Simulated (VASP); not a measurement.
# OsRu (Pm-3m) in VASP: further runs

The runs below take OsRu through single point, with r2SCAN.

Program: VASP 6.6.1. These are calculated values, not measurements. Logs are shortened: lines on timing, memory, paths and dates and some standing lists are left out, and cuts for length are marked.

**1. The cell of the first run**

Symmetry: Pm-3m, No. 221, cubic system. Conventional cell: a = 2.983 Å, b = 2.983 Å, c = 2.983 Å, α = 90.00°, β = 90.00°, γ = 90.00°. Within 3.4 Å of Ru (site symmetry m-3m) lie 8 Os at 2.58 Å and 6 Ru at 2.98 Å. Within 3.4 Å of Os (site symmetry m-3m) lie 8 Ru at 2.58 Å and 6 Os at 2.98 Å.

**2. Single point, r2SCAN**

The input, POSCAR:

```
OsRu
1.0
    2.9830550491      0.0000000000      0.0000000000
    0.0000000000      2.9830550491      0.0000000000
    0.0000000000      0.0000000000      2.9830550491
Ru Os
1 1
Direct
    0.5000000000      0.5000000000      0.5000000000
    0.0000000000      0.0000000000      0.0000000000
```

The input, INCAR.step1:

```
  ALGO = Normal
  EDIFF = 1E-4
  ENCUT = 520
  GGA = PE
  ISMEAR = 0
  LASPH = True
  LCHARG = False
  LREAL = False
  LWAVE = True
  NBANDS = 18
  NELM = 60
  PREC = Accurate
  SIGMA = 0.1
```

The input, INCAR.step2:

```
  ALGO = Normal
  EDIFF = 1E-7
  ENCUT = 520
  ISIF = 2
  ISMEAR = 0
  ISTART = 1
  LASPH = True
  LCHARG = False
  LMIXTAU = True
  LREAL = False
  LWAVE = False
  METAGGA = R2SCAN
  NBANDS = 18
  NELM = 60
  PREC = Accurate
  SIGMA = 0.1
```

The input, KPOINTS:

```
k-points
0
Gamma
  6 6 6
```

Potentials or basis: VASP PAW PBE potentials, release 64 (Ru_pv, Os).

Started as:

```console
$ cat potpaw_PBE.64/Ru_pv/POTCAR potpaw_PBE.64/Os/POTCAR > POTCAR
$ cp INCAR.step1 INCAR
$ mpirun -np 1 vasp_std > vasp.out
$ cp INCAR.step2 INCAR
$ mpirun -np 1 vasp_std > vasp.out
```

OUTCAR:

```text
EDIFF = 1E-7
   ENCUT = 520
   ISIF = 2
   ISMEAR = 0
   ISTART = 1
   LASPH = True
   LREAL = False
   METAGGA = R2SCAN
   NELM = 60
   PREC = Accurate

 ion  position               nearest neighbor table
   1  0.500  0.500  0.500-   2 2.58   2 2.58   2 2.58   2 2.58   2 2.58   2 2.58   2 2.58   2 2.58

   2  0.000  0.000  0.000-   1 2.58   1 2.58   1 2.58   1 2.58   1 2.58   1 2.58   1 2.58   1 2.58

  LATTYP: Found a simple cubic cell.
 ALAT       =     2.9830550491

  Lattice vectors:

 A1 = (   2.9830550491,   0.0000000000,   0.0000000000)
 A2 = (   0.0000000000,   2.9830550491,   0.0000000000)
 A3 = (   0.0000000000,   0.0000000000,   2.9830550491)

Analysis of symmetry for initial positions (statically):
=====================================================================
 Subroutine PRICEL returns:
 Original cell was already a primitive cell.

 Routine SETGRP: Setting up the symmetry group for a
 simple cubic supercell.

 Subroutine GETGRP returns: Found 48 space group operations
 (whereof 48 operations were pure point group operations)
 out of a pool of 48 trial point group operations.

The static configuration has the point symmetry O_h .

Analysis of symmetry for dynamics (positions and initial velocities):
=====================================================================
 Subroutine PRICEL returns:
 Original cell was already a primitive cell.

 Routine SETGRP: Setting up the symmetry group for a
 simple cubic supercell.

 Subroutine GETGRP returns: Found 48 space group operations
 (whereof 48 operations were pure point group operations)
 out of a pool of 48 trial point group operations.

The dynamic configuration has the point symmetry O_h .

 Subroutine INISYM returns: Found 48 space group operations
 (whereof 48 operations are pure point group operations),
 and found     1 'primitive' translations

----------------------------------------------------------------------------------------

                                     Primitive cell

  volume of cell :      26.5451

  direct lattice vectors                    reciprocal lattice vectors
     2.983055049  0.000000000  0.000000000     0.335226801  0.000000000  0.000000000
     0.000000000  2.983055049  0.000000000     0.000000000  0.335226801  0.000000000
     0.000000000  0.000000000  2.983055049     0.000000000  0.000000000  0.335226801

  length of vectors
     2.983055049  2.983055049  2.983055049     0.335226801  0.335226801  0.335226801

[... 74 lines left out ...]
   NELM   =     60;   NELMIN=  2; NELMDL=  0     # of ELM steps
   EDIFF  = 0.1E-06   stopping-criterion for ELM
   LREAL  =      F    real-space projection
   EDIFFG = 0.1E-05   stopping-criterion for IOM
   NSW    =      0    number of steps for IOM
   IBRION =     -1    ionic relax: 0-MD 1-quasi-New 2-CG
   NFREE  =      0    steps in history (QN), initial steepest desc. (CG)
   ISIF   =      2    stress and relaxation
   ISYM   =      2    0-nonsym 1-usesym 2-fastsym
   POTIM  = 0.5000    time-step for ionic-motion
   TEBEG  =    0.0;   TEEND  =   0.0 temperature during run
   PSTRESS=    0.0 pullay stress
   NELECT =      22.0000    total number of electrons
   NUPDOWN=      -1.0000    fix difference up-down
   EMIN   =  10.00;   EMAX   =-10.00  energy-range for DOS
   EFERMI =   0.00;   METHOD = LEGACY
   ISMEAR =     0;   SIGMA  =   0.10  broadening in eV -4-tet -1-fermi 0-gaus
   EFERMI_NEDOS =   21; number of points for ismear=-14 and -15
   IALGO  =     38    algorithm
   IMIX   =      4    mixing-type and parameters
     AMIX     =   0.40;   BMIX     =  1.00
     AMIX_MAG =   1.60;   BMIX_MAG =  1.00
  volume/ion in A,a.u.               =      13.27        89.57
  Fermi-wavevector in a.u.,A,eV,Ry     =   1.537757  2.905940 32.173662  2.364697
  Thomas-Fermi vector in A             =   2.644221
   LORBIT       =      0    0 simple, 1 ext, 2 COOP (PROOUT), +10 PAW based schemes
   METAGGA = R2SCAN    functional components
   LHFCALC =     F    Hartree Fock is set to
   AEXX    =    0.0000 exact exchange contribution
   IVDW    =     0    specifies the selected vdW correction
   LEPSILON=     F    determine dielectric tensor
   LRPA    =     F    only Hartree local field effects (RPA)
 non-spin polarized calculation
 Gauss-broadening in eV      SIGMA  =   0.10
  energy-cutoff  :      520.00
  volume of cell :       26.55
 maximum number of plane-waves:       739
 NGX is ok and might be reduce to    24
   NGX = 11   NGY = 11   NGZ = 11

 number of electron      21.9999996 magnetization

 Free energy of the ion-electron system (eV)
  ---------------------------------------------------
  ext. energy  EPLUGINS =         0.00000000
  ---------------------------------------------------
  free energy    TOTEN  =       -76.75073638 eV

  energy without entropy =      -76.74240443  energy(sigma->0) =      -76.74657040

 E-fermi :  11.8647     XC(G=0): -15.6456

 val. band max:       11.8377045167   @ k =   0.5000   0.3333   0.3333
 cond. band min:      11.9922993436   @ k =   0.3333   0.3333   0.3333
 fundamental gap:      0.1545948269
 Fermi energy:        11.8646857266

 k-point     1 :       0.0000    0.0000    0.0000
  band No.  band energies     occupation
      1     -32.7902      2.00000
      2     -32.7902      2.00000
      3     -32.7902      2.00000
      4       1.3377      2.00000
      5       4.0111      2.00000
      6       4.0111      2.00000
[... 397 lines left out ...]
      5       6.9859      2.00000
      6       6.9859      2.00000
[... 10 lines left out ...]
     17      22.9906      0.00000
     18      22.9906      0.00000

------------------------ aborting loop because EDIFF is reached ----------------------------------------

  FORCE on cell =-STRESS in cart. coord.  units (eV):
  Direction    XX          YY          ZZ          XY          YZ          ZX
  --------------------------------------------------------------------------------------
  -------------------------------------------------------------------------------------
  Total        4.7349661      4.7349661      4.7349661      0.0000000      0.0000000     -0.0000000
  in kB      285.7877808    285.7877808    285.7877808      0.0000000      0.0000000     -0.0000000
  external PRESSURE =     285.7877808 kB  Pullay stress =       0.0000000 kB

 VOLUME and BASIS-vectors are now :
 -----------------------------------------------------------------------------
  energy-cutoff  :      520.00
  volume of cell :       26.55
      direct lattice vectors                 reciprocal lattice vectors
     2.983055049  0.000000000  0.000000000     0.335226801  0.000000000  0.000000000
     0.000000000  2.983055049  0.000000000     0.000000000  0.335226801  0.000000000
     0.000000000  0.000000000  2.983055049     0.000000000  0.000000000  0.335226801

 POSITION                                       TOTAL-FORCE (eV/Angst)
 -----------------------------------------------------------------------------------
      1.49153      1.49153      1.49153         0.000000      0.000000      0.000000
      0.00000      0.00000      0.00000         0.000000      0.000000      0.000000
 -----------------------------------------------------------------------------------
    total drift:                                0.000000     -0.000000     -0.000000

  FREE ENERGIE OF THE ION-ELECTRON SYSTEM (eV)
  ---------------------------------------------------
  free  energy   TOTEN  =       -76.7507363801 eV

  energy  without entropy=      -76.7424044256  energy(sigma->0) =      -76.74657040
```

OUTCAR.step1:

```text
EDIFF = 1E-4
   ENCUT = 520
   GGA = PE
   ISMEAR = 0
   LASPH = True
[... 635 lines left out ...]
 -----------------------------------------------------------------------------------
      1.49153      1.49153      1.49153         0.000000      0.000000      0.000000
      0.00000      0.00000      0.00000         0.000000      0.000000      0.000000
 -----------------------------------------------------------------------------------
    total drift:                                0.000000     -0.000000     -0.000000

  FREE ENERGIE OF THE ION-ELECTRON SYSTEM (eV)
  ---------------------------------------------------
  free  energy   TOTEN  =       -18.7959391491 eV

  energy  without entropy=      -18.7870860195  energy(sigma->0) =      -18.79151258
```

Wall time 27 s (1 thread of Intel Xeon Platinum 8488C (Sapphire Rapids), shared host); peak memory 0.15 GiB.

Results:

```yaml
Free_energy: -76.7507 eV
Pressure: 28.6 GPa
Band_gap_on_the_k_mesh: zero (bands 11 and 12 overlap by 1.79 eV)
```

Caveat: the cell stands under pressure; an empty level that is flat over the whole mesh marks a ghost state of the potentials, not a band; the PAW data sets were made with another functional, which shifts forces and pressure a little; spin-orbit coupling is left out, which moves the levels of the heavy elements.

**3. Single point, r2SCAN**

This run uses another cell than the first one, of 14.18 Å³/atom.

The input, POSCAR:

```
OsRu
1.0
    3.0492776732      0.0000000000      0.0000000000
    0.0000000000      3.0492776732      0.0000000000
    0.0000000000      0.0000000000      3.0492776732
Ru Os
1 1
Direct
    0.5000000000      0.5000000000      0.5000000000
    0.0000000000      0.0000000000      0.0000000000
```

The input, INCAR.step1:

```
ALGO     = Normal         # electronic algorithm
EDIFF    = 1E-4           # SCF threshold, eV
ENCUT    = 520            # plane-wave cutoff, eV
GGA      = PE             # functional
ISMEAR   = 0              # smearing method
LASPH    = True           # aspherical terms in the spheres
LCHARG   = False          # write CHGCAR
LREAL    = False          # projectors in reciprocal space
LWAVE    = True           # write WAVECAR
NBANDS   = 18             # bands
NELM     = 80             # most SCF steps
PREC     = Accurate       # precision mode
SIGMA    = 0.1            # smearing width, eV
```

The input, INCAR.step2:

```
ALGO     = Normal         # electronic algorithm
EDIFF    = 1E-7           # SCF threshold, eV
ENCUT    = 520            # plane-wave cutoff, eV
ISIF     = 2              # what is computed and relaxed
ISMEAR   = 0              # smearing method
ISTART   = 1            
LASPH    = True           # aspherical terms in the spheres
LCHARG   = False          # write CHGCAR
LMIXTAU  = True         
LREAL    = False          # projectors in reciprocal space
LWAVE    = False          # write WAVECAR
METAGGA  = R2SCAN         # meta-GGA
NBANDS   = 18             # bands
NELM     = 80             # most SCF steps
PREC     = Accurate       # precision mode
SIGMA    = 0.1            # smearing width, eV
```

KPOINTS is that of step 2.

Potentials or basis: VASP PAW PBE potentials, release 64 (Ru_pv, Os).

Started as:

```console
$ cat potpaw_PBE.64/Ru_pv/POTCAR potpaw_PBE.64/Os/POTCAR > POTCAR
$ cp INCAR.step1 INCAR
$ mpirun -np 1 vasp_std > vasp.out
$ cp INCAR.step2 INCAR
$ mpirun -np 1 vasp_std > vasp.out
```

OUTCAR:

```text
EDIFF = 1E-7
   ENCUT = 520
   ISIF = 2
   ISMEAR = 0
   ISTART = 1
   LASPH = True
   LREAL = False
   METAGGA = R2SCAN
   NELM = 80
   PREC = Accurate

 ion  position               nearest neighbor table
   1  0.500  0.500  0.500-   2 2.64   2 2.64   2 2.64   2 2.64   2 2.64   2 2.64   2 2.64   2 2.64

   2  0.000  0.000  0.000-   1 2.64   1 2.64   1 2.64   1 2.64   1 2.64   1 2.64   1 2.64   1 2.64

  LATTYP: Found a simple cubic cell.
 ALAT       =     3.0492776732

  Lattice vectors:

 A1 = (   3.0492776732,   0.0000000000,   0.0000000000)
 A2 = (   0.0000000000,   3.0492776732,   0.0000000000)
 A3 = (   0.0000000000,   0.0000000000,   3.0492776732)

Analysis of symmetry for initial positions (statically):
=====================================================================
 Subroutine PRICEL returns:
 Original cell was already a primitive cell.

 Routine SETGRP: Setting up the symmetry group for a
 simple cubic supercell.

 Subroutine GETGRP returns: Found 48 space group operations
 (whereof 48 operations were pure point group operations)
 out of a pool of 48 trial point group operations.
[... 155 lines left out ...]
  free energy    TOTEN  =       -76.91050516 eV

  energy without entropy =      -76.90072317  energy(sigma->0) =      -76.90561416

 E-fermi :  10.7447     XC(G=0): -15.1944

 val. band max:       10.7268380315   @ k =   0.1667   0.1667   0.0000
 cond. band min:      10.8496014291   @ k =   0.3333   0.3333   0.3333
 fundamental gap:      0.1227633976
 Fermi energy:        10.7446696947

 k-point     1 :       0.0000    0.0000    0.0000
  band No.  band energies     occupation
      1     -33.7848      2.00000
      2     -33.7848      2.00000
      3     -33.7848      2.00000
      4       0.7395      2.00000
      5       3.6179      2.00000
      6       3.6179      2.00000
[... 397 lines left out ...]
      5       6.2270      2.00000
      6       6.2270      2.00000
[... 10 lines left out ...]
     17      21.2487      0.00000
     18      21.2487      0.00000

------------------------ aborting loop because EDIFF is reached ----------------------------------------

  FORCE on cell =-STRESS in cart. coord.  units (eV):
  Direction    XX          YY          ZZ          XY          YZ          ZX
  --------------------------------------------------------------------------------------
  -------------------------------------------------------------------------------------
  Total        0.2226043      0.2226043      0.2226043     -0.0000000      0.0000000     -0.0000000
  in kB       12.5792049     12.5792049     12.5792049     -0.0000000      0.0000000     -0.0000000
  external PRESSURE =      12.5792049 kB  Pullay stress =       0.0000000 kB

 VOLUME and BASIS-vectors are now :
 -----------------------------------------------------------------------------
  energy-cutoff  :      520.00
  volume of cell :       28.35
      direct lattice vectors                 reciprocal lattice vectors
     3.049277673  0.000000000  0.000000000     0.327946520  0.000000000  0.000000000
     0.000000000  3.049277673  0.000000000     0.000000000  0.327946520  0.000000000
     0.000000000  0.000000000  3.049277673     0.000000000  0.000000000  0.327946520

 POSITION                                       TOTAL-FORCE (eV/Angst)
 -----------------------------------------------------------------------------------
      1.52464      1.52464      1.52464         0.000000      0.000000      0.000000
      0.00000      0.00000      0.00000         0.000000      0.000000      0.000000
 -----------------------------------------------------------------------------------
    total drift:                                0.000000     -0.000000     -0.000000

  FREE ENERGIE OF THE ION-ELECTRON SYSTEM (eV)
  ---------------------------------------------------
  free  energy   TOTEN  =       -76.9105051621 eV

  energy  without entropy=      -76.9007231671  energy(sigma->0) =      -76.90561416
```

OUTCAR.step1:

```text
EDIFF = 1E-4
   ENCUT = 520
   GGA = PE
   ISMEAR = 0
   LASPH = True
[... 635 lines left out ...]
 -----------------------------------------------------------------------------------
      1.52464      1.52464      1.52464         0.000000      0.000000      0.000000
      0.00000      0.00000      0.00000         0.000000      0.000000      0.000000
 -----------------------------------------------------------------------------------
    total drift:                                0.000000     -0.000000     -0.000000

  FREE ENERGIE OF THE ION-ELECTRON SYSTEM (eV)
  ---------------------------------------------------
  free  energy   TOTEN  =       -19.0193788914 eV

  energy  without entropy=      -19.0087172017  energy(sigma->0) =      -19.01404805
```

Wall time 26 s (1 thread of Intel Xeon Platinum 8488C (Sapphire Rapids), shared host); peak memory 0.15 GiB.

What came out:

| Quantity | Value |
| --- | --- |
| Free energy | -76.9105 eV |
| Pressure | 1.3 GPa |
| Band gap on the k mesh | zero (bands 11 and 12 overlap by 1.62 eV) |

Caveat: an empty level that is flat over the whole mesh marks a ghost state of the potentials, not a band; the PAW data sets were made with another functional, which shifts forces and pressure a little; spin-orbit coupling is left out, which moves the levels of the heavy elements.

The gap in the log of VASP goes by the Fermi energy; the results here count the filled bands.